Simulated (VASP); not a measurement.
# AlAg3 (Cmmm) in VASP: notebook

One crystal, AlAg3, is run at these levels: PBEsol, LDA; tasks: single point.

Program: VASP 6.6.1. These are calculated values, not measurements. Logs are shortened: lines on timing, memory, paths and dates and some standing lists are left out, and cuts for length are marked.

### 1 The crystal as given

It takes space group Cmmm (No. 65, orthorhombic). The conventional cell has a = 3.354 Å, b = 4.645 Å, c = 8.982 Å, α = 90.00°, β = 90.00°, γ = 90.00°. Ag (site symmetry mm2) has 2 Al at 2.70 Å and 6 Ag at 2.86 to 2.90 Å as nearest neighbours. Ag (site symmetry mmm) is surrounded by 8 Ag at 2.86 to 2.90 Å. Al (site symmetry mmm) is surrounded by 4 Ag at 2.70 Å and 4 Al at 2.86 Å.

The cell comes from a database or a generator and needn't be the stable form of this composition.

### 2 Single point, PBEsol

The input, INCAR:

```
SYSTEM = AlAg3
PREC     = Accurate       ! precision mode
ENCUT    = 520            ! plane-wave cutoff, eV
EDIFF    = 1E-6           ! SCF threshold, eV
ISMEAR   = -1             ! smearing method
SIGMA    = 0.05           ! smearing width, eV
LREAL    = .FALSE.        ! projectors in reciprocal space
LASPH    = .TRUE.         ! aspherical terms in the spheres
NELM     = 80             ! most SCF steps
ALGO     = Normal         ! electronic algorithm
ISIF     = 2              ! what is computed and relaxed
LWAVE    = .FALSE.        ! write WAVECAR
LCHARG   = .FALSE.        ! write CHGCAR
GGA      = PS             ! functional
NBANDS   = 26             ! bands
```

The input, KPOINTS:

```
Automatic mesh
0
G
  10 10 3
  0 0 0
```

The input, POSCAR:

```
AlAg3
1.0
    1.6767780000     -2.3227070000      0.0000000000
    1.6767780000      2.3227070000      0.0000000000
    0.0000000000      0.0000000000      8.9823260000
Ag Al
3 1
Direct
    0.5000000000      0.5000000000      0.2362610000
    0.0000000000      0.0000000000      0.5000000000
    0.5000000000      0.5000000000      0.7637390000
    0.0000000000      0.0000000000      0.0000000000
```

Potentials or basis: VASP PAW PBE potentials, release 64 (Ag, Al).

On the command line:

```
$ cat potpaw_PBE.64/Ag/POTCAR potpaw_PBE.64/Al/POTCAR > POTCAR
$ mpirun -np 1 vasp_std > vasp.out
```

OUTCAR:

```text
SYSTEM = AlAg3
   PREC = Accurate
   ENCUT = 520
   EDIFF = 1E-6
   ISMEAR = -1
   LREAL = .FALSE.
   LASPH = .TRUE.
   NELM = 80
   ISIF = 2
   GGA = PS

 ion  position               nearest neighbor table
   1  0.500  0.500  0.236-   4 2.70   4 2.70   2 2.90   2 2.90   4 3.15   4 3.15   2 3.32   2 3.32

   2  0.000  0.000  0.500-   1 2.90   3 2.90   1 2.90   3 2.90   1 3.32   3 3.32   1 3.32   3 3.32

   3  0.500  0.500  0.764-   4 2.70   4 2.70   2 2.90   2 2.90   4 3.15   4 3.15   2 3.32   2 3.32

   4  0.000  0.000  0.000-   1 2.70   3 2.70   1 2.70   3 2.70   1 3.15   3 3.15   1 3.15   3 3.15

  LATTYP: Found a base centered orthorhombic cell.
 ALAT       =     3.3535560000
 B/A-ratio  =     1.3852203452
 C/A-ratio  =     2.6784481905

  Lattice vectors:

 A1 = (   1.6767780000,  -2.3227070000,   0.0000000000)
 A2 = (   1.6767780000,   2.3227070000,   0.0000000000)
 A3 = (   0.0000000000,   0.0000000000,   8.9823260000)

Analysis of symmetry for initial positions (statically):
=====================================================================
 Subroutine PRICEL returns:
 Original cell was already a primitive cell.

 Routine SETGRP: Setting up the symmetry group for a
 base centered orthorhombic supercell.

 Subroutine GETGRP returns: Found  8 space group operations
 (whereof  8 operations were pure point group operations)
 out of a pool of  8 trial point group operations.

The static configuration has the point symmetry D_2h.

Analysis of symmetry for dynamics (positions and initial velocities):
=====================================================================
 Subroutine PRICEL returns:
 Original cell was already a primitive cell.

 Routine SETGRP: Setting up the symmetry group for a
 base centered orthorhombic supercell.

 Subroutine GETGRP returns: Found  8 space group operations
 (whereof  8 operations were pure point group operations)
 out of a pool of  8 trial point group operations.

The dynamic configuration has the point symmetry D_2h.

 Subroutine INISYM returns: Found  8 space group operations
 (whereof  8 operations are pure point group operations),
 and found     1 'primitive' translations

----------------------------------------------------------------------------------------

                                     Primitive cell

  volume of cell :      69.9663

  direct lattice vectors                    reciprocal lattice vectors
     1.676778000 -2.322707000  0.000000000     0.298190935 -0.215266067  0.000000000
     1.676778000  2.322707000  0.000000000     0.298190935  0.215266067  0.000000000
     0.000000000  0.000000000  8.982326000     0.000000000  0.000000000  0.111329738

  length of vectors
     2.864708060  2.864708060  8.982326000     0.367773454  0.367773454  0.111329738

  position of ions in fractional coordinates (direct lattice)
     0.500000000  0.500000000  0.236261000
     0.000000000  0.000000000  0.500000000
     0.500000000  0.500000000  0.763739000
     0.000000000  0.000000000  0.000000000

  ion indices of the primitive-cell ions
   primitive index   ion index
                 1           1
                 2           2
                 3           3
                 4           4

----------------------------------------------------------------------------------------

 KPOINTS: Automatic mesh

Automatic generation of k-mesh.
 Grid dimensions read from file:
 generate k-points for:   10   10    3

 Generating k-lattice:

  Cartesian coordinates                     Fractional coordinates (reciprocal lattice)
     0.029819094 -0.021526607  0.000000000     0.100000000 -0.000000000  0.000000000
     0.029819094  0.021526607  0.000000000    -0.000000000  0.100000000  0.000000000
     0.000000000  0.000000000  0.037109913     0.000000000  0.000000000  0.333333333

  Length of vectors
     0.036777345  0.036777345  0.037109913

  Shift w.r.t. Gamma in fractional coordinates (k-lattice)
     0.000000000  0.000000000  0.000000000

 Subroutine IBZKPT returns following result:
 ===========================================

 Found     62 irreducible k-points:

 Following reciprocal coordinates:
            Coordinates               Weight
  0.000000  0.000000  0.000000      1.000000
  0.100000 -0.000000  0.000000      4.000000
  0.200000 -0.000000  0.000000      4.000000
  0.300000 -0.000000  0.000000      4.000000
  0.400000  0.000000  0.000000      4.000000
  0.500000 -0.000000  0.000000      2.000000
[... 16 lines left out ...]
  0.300000  0.300000  0.000000      2.000000
  0.400000  0.300000  0.000000      4.000000
 [... further k-points ...]
   k-points           NKPTS =     62   k-points in BZ     NKDIM =     62   number of bands    NBANDS=     26
   number of dos      NEDOS =    301   number of ions     NIONS =      4
   total plane-waves  NPLWV =  40320
   dimension x,y,z NGX =    24 NGY =   24 NGZ =   70
   dimension x,y,z NGXF=    48 NGYF=   48 NGZF=  140
   ions per type =               3   1
   NGX,Y,Z   is equivalent  to a cutoff of  13.93, 13.93, 12.96 a.u.
   NGXF,Y,Z  is equivalent  to a cutoff of  27.86, 27.86, 25.91 a.u.
 SYSTEM =  AlAg3
   PREC   = accura    normal or accurate (medium, high low for compatibility)
   ISTART =      0    job   : 0-new  1-cont  2-samecut
   ICHARG =      2    charge: 1-file 2-atom 10-const
   ISPIN  =      1    spin polarized calculation?
   LNONCOLLINEAR =      F non collinear calculations
   LSORBIT =      F    spin-orbit coupling
   LASPH  =      T    aspherical Exc in radial PAW
   ENCUT  =  520.0 eV  38.22 Ry    6.18 a.u.   5.33  5.33 16.70*2*pi/ulx,y,z
   NELM   =     80;   NELMIN=  2; NELMDL= -5     # of ELM steps
   EDIFF  = 0.1E-05   stopping-criterion for ELM
   LREAL  =      F    real-space projection
   EDIFFG = 0.1E-04   stopping-criterion for IOM
   NSW    =      0    number of steps for IOM
   IBRION =     -1    ionic relax: 0-MD 1-quasi-New 2-CG
   NFREE  =      0    steps in history (QN), initial steepest desc. (CG)
   ISIF   =      2    stress and relaxation
   ISYM   =      2    0-nonsym 1-usesym 2-fastsym
   POTIM  = 0.5000    time-step for ionic-motion
   TEBEG  =    0.0;   TEEND  =   0.0 temperature during run
   PSTRESS=    0.0 pullay stress
   NELECT =      36.0000    total number of electrons
   NUPDOWN=      -1.0000    fix difference up-down
   EMIN   =  10.00;   EMAX   =-10.00  energy-range for DOS
   EFERMI =   0.00;   METHOD = LEGACY
   ISMEAR =    -1;   SIGMA  =   0.05  broadening in eV -4-tet -1-fermi 0-gaus
   EFERMI_NEDOS =   21; number of points for ismear=-14 and -15
   IALGO  =     38    algorithm
   IMIX   =      4    mixing-type and parameters
     AMIX     =   0.40;   BMIX     =  1.00
     AMIX_MAG =   1.60;   BMIX_MAG =  1.00
  volume/ion in A,a.u.               =      17.49       118.04
  Fermi-wavevector in a.u.,A,eV,Ry     =   1.311836  2.479010 23.414436  1.720913
  Thomas-Fermi vector in A             =   2.442270
   LORBIT       =      0    0 simple, 1 ext, 2 COOP (PROOUT), +10 PAW based schemes
   GGA     = PS    functional components
   LHFCALC =     F    Hartree Fock is set to
   AEXX    =    0.0000 exact exchange contribution
   IVDW    =     0    specifies the selected vdW correction
   LEPSILON=     F    determine dielectric tensor
   LRPA    =     F    only Hartree local field effects (RPA)
 non-spin polarized calculation
  energy-cutoff  :      520.00
  volume of cell :       69.97
 maximum number of plane-waves:      1912
 NGX is ok and might be reduce to    24
   NGX = 11   NGY = 11   NGZ = 33

 number of electron      35.9999996 magnetization

 Free energy of the ion-electron system (eV)
  ---------------------------------------------------
  ext. energy  EPLUGINS =         0.00000000
  ---------------------------------------------------
  free energy    TOTEN  =       -13.94912768 eV

  energy without entropy =      -13.93598757  energy(sigma->0) =      -13.94255762

 E-fermi :   7.9988     XC(G=0): -11.7095

 val. band max:        7.9815116136   @ k =   0.5000   0.4000   0.0000
 cond. band min:       8.0026469529   @ k =   0.3000   0.2000   0.3333
 fundamental gap:      0.0211353393
 Fermi energy:         7.9987868602

 k-point     1 :       0.0000    0.0000    0.0000
  band No.  band energies     occupation
      1      -1.6365      2.00000
      2       1.1380      2.00000
      3       1.5653      2.00000
      4       1.7401      2.00000
      5       2.2074      2.00000
      6       2.2910      2.00000
[... 18 lines left out ...]
     25      18.9611      0.00000
     26      21.3630      0.00000

 k-point     2 :       0.1000   -0.0000    0.0000
  band No.  band energies     occupation
      1      -1.4440      2.00000
      2       1.3432      2.00000
      3       1.7129      2.00000
      4       1.8686      2.00000
      5       2.2645      2.00000
      6       2.3452      2.00000
[... 18 lines left out ...]
     25      19.4678      0.00000
     26      19.7872      0.00000

 k-point     3 :       0.2000   -0.0000    0.0000
  band No.  band energies     occupation
      1      -0.8887      2.00000
      2       1.7556      2.00000
      3       1.9325      2.00000
      4       2.0868      2.00000
      5       2.4951      2.00000
      6       2.5550      2.00000
[... 18 lines left out ...]
     25      18.3844      0.00000
     26      19.4560      0.00000

 k-point     4 :       0.3000   -0.0000    0.0000
  band No.  band energies     occupation
      1      -0.0525      2.00000
      2       1.8796      2.00000
      3       1.9147      2.00000
      4       2.1251      2.00000
      5       2.4028      2.00000
      6       2.6893      2.00000
[... 18 lines left out ...]
     25      18.4395      0.00000
     26      18.8433      0.00000
[... 496 lines left out ...]
      1      -0.6264      2.00000
      2       2.1189      2.00000
      3       2.2273      2.00000
      4       2.2771      2.00000
      5       2.9083      2.00000
      6       2.9292      2.00000
[... 18 lines left out ...]
     25      19.0377      0.00000
     26      19.2756      0.00000

 k-point    23 :       0.3000    0.3000    0.0000
  band No.  band energies     occupation
      1       1.5468      2.00000
      2       2.2955      2.00000
      3       2.4429      2.00000
      4       2.5626      2.00000
      5       2.6102      2.00000
      6       2.6254      2.00000
[... 18 lines left out ...]
     25      13.9493      0.00000
     26      14.0297      0.00000

 k-point    24 :       0.4000    0.3000    0.0000
  band No.  band energies     occupation
      1       1.8678      2.00000
      2       2.2140      2.00000
      3       2.2177      2.00000
      4       2.3347      2.00000
      5       2.4036      2.00000
      6       2.5278      2.00000
[... 18 lines left out ...]
     25      15.2448      0.00000
     26      15.5811      0.00000

 [... further k-points ...]
[... 5 lines left out ...]
  --------------------------------------------------------------------------------------
  -------------------------------------------------------------------------------------
  Total       -2.4825848     -2.1536030     -2.8782524      0.0000000      0.0000000      0.0000000
  in kB      -56.8493983    -49.3159524    -65.9099007      0.0000000      0.0000000      0.0000000
  external PRESSURE =     -57.3584171 kB  Pullay stress =       0.0000000 kB

 VOLUME and BASIS-vectors are now :
 -----------------------------------------------------------------------------
  energy-cutoff  :      520.00
  volume of cell :       69.97
      direct lattice vectors                 reciprocal lattice vectors
     1.676778000 -2.322707000  0.000000000     0.298190935 -0.215266067  0.000000000
     1.676778000  2.322707000  0.000000000     0.298190935  0.215266067  0.000000000
     0.000000000  0.000000000  8.982326000     0.000000000  0.000000000  0.111329738

 POSITION                                       TOTAL-FORCE (eV/Angst)
 -----------------------------------------------------------------------------------
      1.67678      0.00000      2.12217         0.000000      0.000000      0.135719
      0.00000      0.00000      4.49116        -0.000000      0.000000      0.000000
      1.67678      0.00000      6.86015        -0.000000      0.000000     -0.135719
      0.00000      0.00000      0.00000        -0.000000      0.000000      0.000000
 -----------------------------------------------------------------------------------
    total drift:                                0.000000     -0.000000     -0.000000

  FREE ENERGIE OF THE ION-ELECTRON SYSTEM (eV)
  ---------------------------------------------------
  free  energy   TOTEN  =       -13.9491276771 eV

  energy  without entropy=      -13.9359875701  energy(sigma->0) =      -13.94255762
```

Run time: 2.4 min. Hardware: 1 thread of AMD EPYC 7R43 (Zen 3), shared host; peak memory 0.21 GiB.

What came out:

```
Free energy            : -13.9491 eV
Pressure               : -5.7 GPa
Largest force          : 0.136 eV/Å
Band gap on the k mesh : none (metal or under the smearing width)
```

Forces on the atoms (eV/Å):
```
Ag   0.000  0.000  0.136
Ag   0.000  0.000  0.000
Ag   0.000  0.000 -0.136
Al   0.000  0.000  0.000
```

Stress tensor (GPa, compression positive):
```
-5.68  0.00  0.00
 0.00 -4.93  0.00
 0.00  0.00 -6.59
```

Levels at points of the mesh, in eV from the Fermi level:
```tsv
k point	band 14	band 15	band 16	band 17	band 18	band 19	band 20	band 21	band 22	band 23
(0.00, 0.00, 0.00)	-4.09	-4.07	-3.54	-3.42	-3.28	-1.02	2.27	8.96	9.14	9.33
(0.50, 0.00, 0.00)	-3.36	-3.32	-2.50	-2.22	-1.25	-0.15	1.45	1.74	5.77	6.11
(0.50, 0.50, 0.00)	-3.26	-2.63	-2.18	-0.69	1.54	2.00	3.00	3.02	4.00	5.36
```

Caveat: the PAW data sets were made with another functional, which shifts forces and pressure a little.

### 3 Single point, LDA

The input, INCAR:

```
  PREC = Accurate
  ENCUT = 520
  EDIFF = 1E-7
  ISMEAR = -1
  SIGMA = 0.05
  LREAL = F
  LASPH = T
  NELM = 80
  ALGO = Normal
  ISIF = 2
  LWAVE = F
  LCHARG = F
  GGA = CA
  NBANDS = 26
```

The input, KPOINTS:

```
regular mesh
0
Gamma
  10 10 3
```

POSCAR is that of step 2.

Potentials or basis: VASP PAW LDA potentials, release 64 (Ag, Al).

On the command line:

```
$ cat potpaw_LDA.64/Ag/POTCAR potpaw_LDA.64/Al/POTCAR > POTCAR
$ mpirun -np 1 vasp_std > vasp.out
```

It took 2.7 min on 1 thread of AMD EPYC 7R43 (Zen 3), shared host; peak memory 0.19 GiB.

The run converged. Its results:

| Property | Result |
| --- | --- |
| Free energy | -15.3604 eV |
| Pressure | -9.1 GPa |
| Largest force | 0.151 eV/Å |
| Band gap on the k mesh | none (metal or under the smearing width) |

Forces in eV/Å, atoms in the order of the input:
```
Ag   0.000  0.000  0.151
Ag   0.000  0.000  0.000
Ag   0.000  0.000 -0.151
Al   0.000  0.000  0.000
```

Stress tensor (GPa, compression positive):
```
 -9.10   0.00   0.00
  0.00  -8.07   0.00
  0.00   0.00 -10.16
```

Levels at points of the mesh, in eV from the Fermi level:
| k point | band 14 | band 15 | band 16 | band 17 | band 18 | band 19 | band 20 | band 21 | band 22 | band 23 |
| --- | --- | --- | --- | --- | --- | --- | --- | --- | --- | --- |
| (0.00, 0.00, 0.00) | -4.10 | -4.08 | -3.55 | -3.43 | -3.29 | -1.00 | 2.25 | 8.85 | 9.18 | 9.34 |
| (0.50, 0.00, 0.00) | -3.37 | -3.32 | -2.48 | -2.22 | -1.23 | -0.15 | 1.44 | 1.72 | 5.75 | 6.11 |
| (0.50, 0.50, 0.00) | -3.26 | -2.64 | -2.15 | -0.71 | 1.56 | 2.00 | 2.98 | 3.00 | 3.96 | 5.38 |
